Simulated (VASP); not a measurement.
# MgCu4Sn (F-43m) in VASP: further runs, part 2 of 2

VASP 6.6.1.

## 4. Single point, PBEsol (volume scaled by 1.06, then relaxed in part)

Contents of INCAR:

```
SYSTEM = MgCu4Sn
ALGO     = Fast           ! electronic algorithm
EDIFF    = 1E-6           ! SCF threshold, eV
ENCUT    = 520            ! plane-wave cutoff, eV
GGA      = PS             ! functional
ISIF     = 2              ! what is computed and relaxed
ISMEAR   = 0              ! smearing method
LASPH    = .True.         ! aspherical terms in the spheres
LCHARG   = .False.        ! write CHGCAR
LREAL    = .False.        ! projectors in reciprocal space
LWAVE    = .False.        ! write WAVECAR
NBANDS   = 39             ! bands
NELM     = 80             ! most SCF steps
PREC     = Accurate       ! precision mode
SIGMA    = 0.1            ! smearing width, eV
```

Contents of KPOINTS:

```
k-points
0
Gamma
  10 10 10
  0 0 0
```

Contents of POSCAR:

```
MgCu4Sn
1.0
    0.0000000000      3.5504410144      3.5504410144
    3.5504410144      0.0000000000      3.5504410144
    3.5504410144      3.5504410144      0.0000000000
Mg Cu Sn
1 4 1
Direct
    0.7500000000      0.7500000000      0.7500000000
    0.3753911731      0.8738264808      0.3753911731
    0.3753911731      0.3753911731      0.8738264808
    0.3753911731      0.3753911731      0.3753911731
    0.8738264808      0.3753911731      0.3753911731
    0.0000000000      0.0000000000      0.0000000000
```

Potentials or basis: VASP PAW PBE potentials, release 64 (Mg, Cu, Sn_d).

The run is started by

```sh
$ cat potpaw_PBE.64/Mg/POTCAR potpaw_PBE.64/Cu/POTCAR potpaw_PBE.64/Sn_d/POTCAR > POTCAR
$ mpirun -np 1 vasp_std > vasp.out
```

OUTCAR:

```text
SYSTEM = MgCu4Sn
   EDIFF = 1E-6
   ENCUT = 520
   GGA = PS
   ISIF = 2
   ISMEAR = 0
   LASPH = .True.
   LREAL = .False.
   NELM = 80
   PREC = Accurate

 ion  position               nearest neighbor table
   1  0.750  0.750  0.750-   2 2.94   3 2.94   5 2.94   4 2.94   4 2.94   4 2.94   2 2.94   2 2.94
                             5 2.94   3 2.94   3 2.94   5 2.94   6 3.07   6 3.07   6 3.07   6 3.07
   2  0.375  0.874  0.375-   3 2.50   4 2.50   5 2.50   3 2.52   4 2.52   5 2.52   1 2.94   1 2.94
                             1 2.94   6 2.94   6 2.94   6 2.94
   3  0.375  0.375  0.874-   2 2.50   4 2.50   5 2.50   4 2.52   2 2.52   5 2.52   1 2.94   1 2.94
                             1 2.94   6 2.94   6 2.94   6 2.94
   4  0.375  0.375  0.375-   2 2.50   3 2.50   5 2.50   3 2.52   2 2.52   5 2.52   1 2.94   1 2.94
                             1 2.94   6 2.94   6 2.94   6 2.94
   5  0.874  0.375  0.375-   2 2.50   3 2.50   4 2.50   4 2.52   3 2.52   2 2.52   1 2.94   1 2.94
                             1 2.94   6 2.94   6 2.94   6 2.94
   6  0.000  0.000  0.000-   3 2.94   3 2.94   2 2.94   5 2.94   2 2.94   5 2.94   4 2.94   4 2.94
                             4 2.94   2 2.94   3 2.94   5 2.94   1 3.07   1 3.07   1 3.07   1 3.07

  LATTYP: Found a face centered cubic cell.
 ALAT       =     7.1008820288

  Lattice vectors:

 A1 = (   0.0000000000,   3.5504410144,   3.5504410144)
 A2 = (   3.5504410144,   0.0000000000,   3.5504410144)
 A3 = (   3.5504410144,   3.5504410144,   0.0000000000)

Analysis of symmetry for initial positions (statically):
=====================================================================
 Subroutine PRICEL returns:
 Original cell was already a primitive cell.

 Routine SETGRP: Setting up the symmetry group for a
 face centered cubic supercell.

 Subroutine GETGRP returns: Found 24 space group operations
 (whereof 24 operations were pure point group operations)
 out of a pool of 48 trial point group operations.

The static configuration has the point symmetry T_d .

Analysis of symmetry for dynamics (positions and initial velocities):
=====================================================================
 Subroutine PRICEL returns:
 Original cell was already a primitive cell.

 Routine SETGRP: Setting up the symmetry group for a
 face centered cubic supercell.

 Subroutine GETGRP returns: Found 24 space group operations
 (whereof 24 operations were pure point group operations)
 out of a pool of 48 trial point group operations.

The dynamic configuration has the point symmetry T_d .

 Subroutine INISYM returns: Found 24 space group operations
 (whereof 24 operations are pure point group operations),
 and found     1 'primitive' translations

----------------------------------------------------------------------------------------

                                     Primitive cell

  volume of cell :      89.5111

  direct lattice vectors                    reciprocal lattice vectors
     0.000000000  3.550441014  3.550441014    -0.140827575  0.140827575  0.140827575
     3.550441014  0.000000000  3.550441014     0.140827575 -0.140827575  0.140827575
     3.550441014  3.550441014  0.000000000     0.140827575  0.140827575 -0.140827575

  length of vectors
     5.021081835  5.021081835  5.021081835     0.243920516  0.243920516  0.243920516

  position of ions in fractional coordinates (direct lattice)
     0.750000000  0.750000000  0.750000000
[... 42 lines left out ...]
            Coordinates               Weight
  0.000000  0.000000  0.000000      1.000000
  0.100000  0.000000  0.000000      8.000000
  0.200000  0.000000  0.000000      8.000000
  0.300000  0.000000  0.000000      8.000000
  0.400000  0.000000  0.000000      8.000000
  0.500000  0.000000  0.000000      4.000000
[... 16 lines left out ...]
  0.300000  0.300000  0.000000      6.000000
  0.400000  0.300000  0.000000     24.000000
 [... further k-points ...]
   k-points           NKPTS =     47   k-points in BZ     NKDIM =     47   number of bands    NBANDS=     39
   number of dos      NEDOS =    301   number of ions     NIONS =      6
   total plane-waves  NPLWV =  64000
   dimension x,y,z NGX =    40 NGY =   40 NGZ =   40
   dimension x,y,z NGXF=    80 NGYF=   80 NGZF=   80
   ions per type =               1   4   1
   NGX,Y,Z   is equivalent  to a cutoff of  13.24, 13.24, 13.24 a.u.
   NGXF,Y,Z  is equivalent  to a cutoff of  26.49, 26.49, 26.49 a.u.
 SYSTEM =  MgCu4Sn
   PREC   = accura    normal or accurate (medium, high low for compatibility)
   ISTART =      0    job   : 0-new  1-cont  2-samecut
   ICHARG =      2    charge: 1-file 2-atom 10-const
   ISPIN  =      1    spin polarized calculation?
   LNONCOLLINEAR =      F non collinear calculations
   LSORBIT =      F    spin-orbit coupling
   LASPH  =      T    aspherical Exc in radial PAW
   ENCUT  =  520.0 eV  38.22 Ry    6.18 a.u.   9.34  9.34  9.34*2*pi/ulx,y,z
   NELM   =     80;   NELMIN=  2; NELMDL= -5     # of ELM steps
   EDIFF  = 0.1E-05   stopping-criterion for ELM
   LREAL  =      F    real-space projection
   EDIFFG = 0.1E-04   stopping-criterion for IOM
   NSW    =      0    number of steps for IOM
   IBRION =     -1    ionic relax: 0-MD 1-quasi-New 2-CG
   NFREE  =      0    steps in history (QN), initial steepest desc. (CG)
   ISIF   =      2    stress and relaxation
   ISYM   =      2    0-nonsym 1-usesym 2-fastsym
   POTIM  = 0.5000    time-step for ionic-motion
   TEBEG  =    0.0;   TEEND  =   0.0 temperature during run
   PSTRESS=    0.0 pullay stress
   NELECT =      60.0000    total number of electrons
   NUPDOWN=      -1.0000    fix difference up-down
   EMIN   =  10.00;   EMAX   =-10.00  energy-range for DOS
   EFERMI =   0.00;   METHOD = LEGACY
   ISMEAR =     0;   SIGMA  =   0.10  broadening in eV -4-tet -1-fermi 0-gaus
   EFERMI_NEDOS =   21; number of points for ismear=-14 and -15
   IALGO  =     68    algorithm
   IMIX   =      4    mixing-type and parameters
     AMIX     =   0.40;   BMIX     =  1.00
     AMIX_MAG =   1.60;   BMIX_MAG =  1.00
  volume/ion in A,a.u.               =      14.92       100.68
  Fermi-wavevector in a.u.,A,eV,Ry     =   1.432736  2.707479 27.929134  2.052733
  Thomas-Fermi vector in A             =   2.552331
   LORBIT       =      0    0 simple, 1 ext, 2 COOP (PROOUT), +10 PAW based schemes
   GGA     = PS    functional components
   LHFCALC =     F    Hartree Fock is set to
   AEXX    =    0.0000 exact exchange contribution
   IVDW    =     0    specifies the selected vdW correction
   LEPSILON=     F    determine dielectric tensor
   LRPA    =     F    only Hartree local field effects (RPA)
 non-spin polarized calculation
 RMM-DIIS sequential band-by-band and
 Gauss-broadening in eV      SIGMA  =   0.10
  energy-cutoff  :      520.00
  volume of cell :       89.51
 maximum number of plane-waves:      2450
 NGX is ok and might be reduce to    40
   NGX = 19   NGY = 19   NGZ = 19

 number of electron      60.0000048 magnetization

 Free energy of the ion-electron system (eV)
  ---------------------------------------------------
  ext. energy  EPLUGINS =         0.00000000
  ---------------------------------------------------
  free energy    TOTEN  =       -24.01574767 eV

  energy without entropy =      -24.01139795  energy(sigma->0) =      -24.01357281

 E-fermi :   7.1358     XC(G=0): -11.6958

 val. band max:        7.1269581518   @ k =  -0.2000   0.3000   0.1000
 cond. band min:       7.1380032880   @ k =  -0.4000   0.5000   0.1000
 fundamental gap:      0.0110451362
 Fermi energy:         7.1358217179

 k-point     1 :       0.0000    0.0000    0.0000
  band No.  band energies     occupation
      1     -14.0691      2.00000
      2     -14.0691      2.00000
      3     -14.0691      2.00000
      4     -14.0618      2.00000
      5     -14.0618      2.00000
      6      -2.9734      2.00000
[... 997 lines left out ...]
     38      14.2961      0.00000
     39      14.7326      0.00000

 [... further k-points ...]
[... 5 lines left out ...]
  --------------------------------------------------------------------------------------
  -------------------------------------------------------------------------------------
  Total       -2.9936079     -2.9936079     -2.9936079      0.0000000      0.0000000      0.0000000
  in kB      -53.5831946    -53.5831946    -53.5831946      0.0000000      0.0000000      0.0000000
  external PRESSURE =     -53.5831946 kB  Pullay stress =       0.0000000 kB

 VOLUME and BASIS-vectors are now :
 -----------------------------------------------------------------------------
  energy-cutoff  :      520.00
  volume of cell :       89.51
      direct lattice vectors                 reciprocal lattice vectors
     0.000000000  3.550441014  3.550441014    -0.140827575  0.140827575  0.140827575
     3.550441014  0.000000000  3.550441014     0.140827575 -0.140827575  0.140827575
     3.550441014  3.550441014  0.000000000     0.140827575  0.140827575 -0.140827575

 POSITION                                       TOTAL-FORCE (eV/Angst)
 -----------------------------------------------------------------------------------
      5.32566      5.32566      5.32566        -0.000000     -0.000000      0.000000
      4.43527      2.66561      4.43527        -0.010299      0.010299     -0.010299
      4.43527      4.43527      2.66561        -0.010299     -0.010299      0.010299
      2.66561      2.66561      2.66561         0.010299      0.010299      0.010299
      2.66561      4.43527      4.43527         0.010299     -0.010299     -0.010299
      0.00000      0.00000      0.00000         0.000000     -0.000000      0.000000
 -----------------------------------------------------------------------------------
    total drift:                                0.000000      0.000000      0.000000

  FREE ENERGIE OF THE ION-ELECTRON SYSTEM (eV)
  ---------------------------------------------------
  free  energy   TOTEN  =       -24.0157476700 eV

  energy  without entropy=      -24.0113979547  energy(sigma->0) =      -24.01357281
```

It took 8.4 min on 1 thread of Oxide Virtual Turin-like, shared host; peak memory 0.3 GiB.

Results:

| Property | Result |
| --- | --- |
| Free energy | -24.0157 eV |
| Pressure | -5.4 GPa |
| Largest force | 0.018 eV/Å |
| Band gap on the k mesh | zero (band 30 reaches 7.52 eV, above the bottom of band 31 at 6.34 eV) |

Forces in eV/Å, atoms in the order of the input:
```
Mg   0.000  0.000  0.000
Cu  -0.010  0.010 -0.010
Cu  -0.010 -0.010  0.010
Cu   0.010  0.010  0.010
Cu   0.010 -0.010 -0.010
Sn   0.000  0.000  0.000
```

Caveat: the PAW data sets were made with another functional, which shifts forces and pressure a little; spin-orbit coupling is left out, which moves the levels of the heavy elements.

## 5. Single point, PBEsol (volume scaled by 1.10, then relaxed in part)

Contents of INCAR:

```
ALGO     = Fast           # electronic algorithm
EDIFF    = 1E-6           # SCF threshold, eV
ENCUT    = 520            # plane-wave cutoff, eV
GGA      = PS             # functional
ISIF     = 2              # what is computed and relaxed
ISMEAR   = 0              # smearing method
LASPH    = T              # aspherical terms in the spheres
LCHARG   = F              # write CHGCAR
LREAL    = F              # projectors in reciprocal space
LWAVE    = F              # write WAVECAR
NBANDS   = 39             # bands
NELM     = 80             # most SCF steps
PREC     = Accurate       # precision mode
SIGMA    = 0.1            # smearing width, eV
```

Contents of KPOINTS:

```
k-points
0
Gamma
  10 10 10
```

Contents of POSCAR:

```
MgCu4Sn
1.0
    0.0000000000      3.5945503820      3.5945503820
    3.5945503820      0.0000000000      3.5945503820
    3.5945503820      3.5945503820      0.0000000000
Mg Cu Sn
1 4 1
Direct
    0.7500000000      0.7500000000      0.7500000000
    0.3754306260      0.8737081219      0.3754306260
    0.3754306260      0.3754306260      0.8737081219
    0.3754306260      0.3754306260      0.3754306260
    0.8737081219      0.3754306260      0.3754306260
    0.0000000000      0.0000000000      0.0000000000
```

Potentials or basis: VASP PAW PBE potentials, release 64 (Mg, Cu, Sn_d).

The run is started by

```sh
$ cat potpaw_PBE.64/Mg/POTCAR potpaw_PBE.64/Cu/POTCAR potpaw_PBE.64/Sn_d/POTCAR > POTCAR
$ mpirun -np 1 vasp_std > vasp.out
```

OUTCAR:

```text
EDIFF = 1E-6
   ENCUT = 520
   GGA = PS
   ISIF = 2
   ISMEAR = 0
   LASPH = T
   LREAL = F
   NELM = 80
   PREC = Accurate

 ion  position               nearest neighbor table
   1  0.750  0.750  0.750-   2 2.98   3 2.98   3 2.98   5 2.98   2 2.98   5 2.98   4 2.98   4 2.98
                             4 2.98   2 2.98   3 2.98   5 2.98   6 3.11   6 3.11   6 3.11   6 3.11
   2  0.375  0.874  0.375-   3 2.53   4 2.53   5 2.53   3 2.55   4 2.55   5 2.55   1 2.98   1 2.98
                             1 2.98   6 2.98   6 2.98   6 2.98
   3  0.375  0.375  0.874-   2 2.53   4 2.53   5 2.53   4 2.55   2 2.55   5 2.55   1 2.98   1 2.98
                             1 2.98   6 2.98   6 2.98   6 2.98
   4  0.375  0.375  0.375-   2 2.53   3 2.53   5 2.53   3 2.55   2 2.55   5 2.55   1 2.98   1 2.98
                             1 2.98   6 2.98   6 2.98   6 2.98
   5  0.874  0.375  0.375-   2 2.53   3 2.53   4 2.53   4 2.55   3 2.55   2 2.55   1 2.98   1 2.98
                             1 2.98   6 2.98   6 2.98   6 2.98
   6  0.000  0.000  0.000-   2 2.98   3 2.98   5 2.98   4 2.98   4 2.98   4 2.98   3 2.98   2 2.98
                             5 2.98   2 2.98   3 2.98   5 2.98   1 3.11   1 3.11   1 3.11   1 3.11

  LATTYP: Found a face centered cubic cell.
 ALAT       =     7.1891007640

  Lattice vectors:

 A1 = (   0.0000000000,   3.5945503820,   3.5945503820)
 A2 = (   3.5945503820,   0.0000000000,   3.5945503820)
 A3 = (   3.5945503820,   3.5945503820,   0.0000000000)

Analysis of symmetry for initial positions (statically):
=====================================================================
 Subroutine PRICEL returns:
 Original cell was already a primitive cell.

 Routine SETGRP: Setting up the symmetry group for a
 face centered cubic supercell.

 Subroutine GETGRP returns: Found 24 space group operations
 (whereof 24 operations were pure point group operations)
 out of a pool of 48 trial point group operations.

The static configuration has the point symmetry T_d .

Analysis of symmetry for dynamics (positions and initial velocities):
[... 140 lines left out ...]
  volume/ion in A,a.u.               =      15.48       104.47
  Fermi-wavevector in a.u.,A,eV,Ry     =   1.415155  2.674255 27.247893  2.002664
  Thomas-Fermi vector in A             =   2.536623
   LORBIT       =      0    0 simple, 1 ext, 2 COOP (PROOUT), +10 PAW based schemes
   GGA     = PS    functional components
   LHFCALC =     F    Hartree Fock is set to
   AEXX    =    0.0000 exact exchange contribution
   IVDW    =     0    specifies the selected vdW correction
   LEPSILON=     F    determine dielectric tensor
   LRPA    =     F    only Hartree local field effects (RPA)
 non-spin polarized calculation
 RMM-DIIS sequential band-by-band and
 Gauss-broadening in eV      SIGMA  =   0.10
  energy-cutoff  :      520.00
  volume of cell :       92.89
 maximum number of plane-waves:      2533
 NGX is ok and might be reduce to    40
   NGX = 19   NGY = 19   NGZ = 19

 number of electron      60.0000033 magnetization

 Free energy of the ion-electron system (eV)
  ---------------------------------------------------
  ext. energy  EPLUGINS =         0.00000000
  ---------------------------------------------------
  free energy    TOTEN  =       -23.86743276 eV

  energy without entropy =      -23.86299101  energy(sigma->0) =      -23.86521188

 E-fermi :   6.7282     XC(G=0): -11.5066

 val. band max:        6.7213953406   @ k =  -0.4000   0.5000   0.1000
 cond. band min:       6.7297430173   @ k =  -0.2000   0.3000   0.1000
 fundamental gap:      0.0083476767
 Fermi energy:         6.7282114490

 k-point     1 :       0.0000    0.0000    0.0000
  band No.  band energies     occupation
      1     -14.4487      2.00000
      2     -14.4487      2.00000
      3     -14.4487      2.00000
      4     -14.4419      2.00000
      5     -14.4419      2.00000
      6      -3.1277      2.00000
[... 997 lines left out ...]
     38      13.6895      0.00000
     39      14.1167      0.00000

 [... further k-points ...]
[... 5 lines left out ...]
  --------------------------------------------------------------------------------------
  -------------------------------------------------------------------------------------
  Total       -4.7568762     -4.7568762     -4.7568762      0.0000000     -0.0000000      0.0000000
  in kB      -82.0481349    -82.0481349    -82.0481349      0.0000000     -0.0000000      0.0000000
  external PRESSURE =     -82.0481349 kB  Pullay stress =       0.0000000 kB

 VOLUME and BASIS-vectors are now :
 -----------------------------------------------------------------------------
  energy-cutoff  :      520.00
  volume of cell :       92.89
      direct lattice vectors                 reciprocal lattice vectors
     0.000000000  3.594550382  3.594550382    -0.139099455  0.139099455  0.139099455
     3.594550382  0.000000000  3.594550382     0.139099455 -0.139099455  0.139099455
     3.594550382  3.594550382  0.000000000     0.139099455  0.139099455 -0.139099455

 POSITION                                       TOTAL-FORCE (eV/Angst)
 -----------------------------------------------------------------------------------
      5.39183      5.39183      5.39183         0.000000      0.000000     -0.000000
      4.49009      2.69901      4.49009        -0.009111      0.009111     -0.009111
      4.49009      4.49009      2.69901        -0.009111     -0.009111      0.009111
      2.69901      2.69901      2.69901         0.009111      0.009111      0.009111
      2.69901      4.49009      4.49009         0.009111     -0.009111     -0.009111
      0.00000      0.00000      0.00000         0.000000     -0.000000     -0.000000
 -----------------------------------------------------------------------------------
    total drift:                                0.000001      0.000001      0.000001

  FREE ENERGIE OF THE ION-ELECTRON SYSTEM (eV)
  ---------------------------------------------------
  free  energy   TOTEN  =       -23.8674327582 eV

  energy  without entropy=      -23.8629910077  energy(sigma->0) =      -23.86521188
```

It took 7.1 min on 1 thread of Oxide Virtual Turin-like, shared host; peak memory 0.31 GiB.

What came out:

```
Free energy            : -23.8674 eV
Pressure               : -8.2 GPa
Largest force          : 0.016 eV/Å
Band gap on the k mesh : zero (band 30 reaches 7.11 eV, above the bottom of band 31 at 5.95 eV)
```

Forces on the atoms (eV/Å):
```
Mg   0.000  0.000  0.000
Cu  -0.009  0.009 -0.009
Cu  -0.009 -0.009  0.009
Cu   0.009  0.009  0.009
Cu   0.009 -0.009 -0.009
Sn   0.000  0.000  0.000
```

Caveat: the PAW data sets were made with another functional, which shifts forces and pressure a little; spin-orbit coupling is left out, which moves the levels of the heavy elements.

## 6. Overview

```csv
cell,gap on the mesh (eV),pressure (GPa),largest force (eV/Å)
"a = 4.924 Å, angles 60.0°, 6 atoms",none,1.1,0.01
"a = 4.973 Å, angles 60.0°, 6 atoms",none,-2.6,0.01
"a = 5.021 Å, angles 60.0°, 6 atoms",none,-5.4,0.02
"a = 5.083 Å, angles 60.0°, 6 atoms",none,-8.2,0.02
```

Alike in all rows: task single point; level PBEsol; potentials or basis VASP PAW PBE potentials, release 64 (Mg, Cu, Sn_d); no spin polarisation; k mesh 10 × 10 × 10; cutoff (eV) 520; smearing gaussian 0.1 eV.

Caveats: the PAW data sets were made with another functional, which shifts forces and pressure a little; spin-orbit coupling is left out, which moves the levels of the heavy elements.

Total energies depend on the potentials used, so only differences within one code and one set of settings carry meaning.
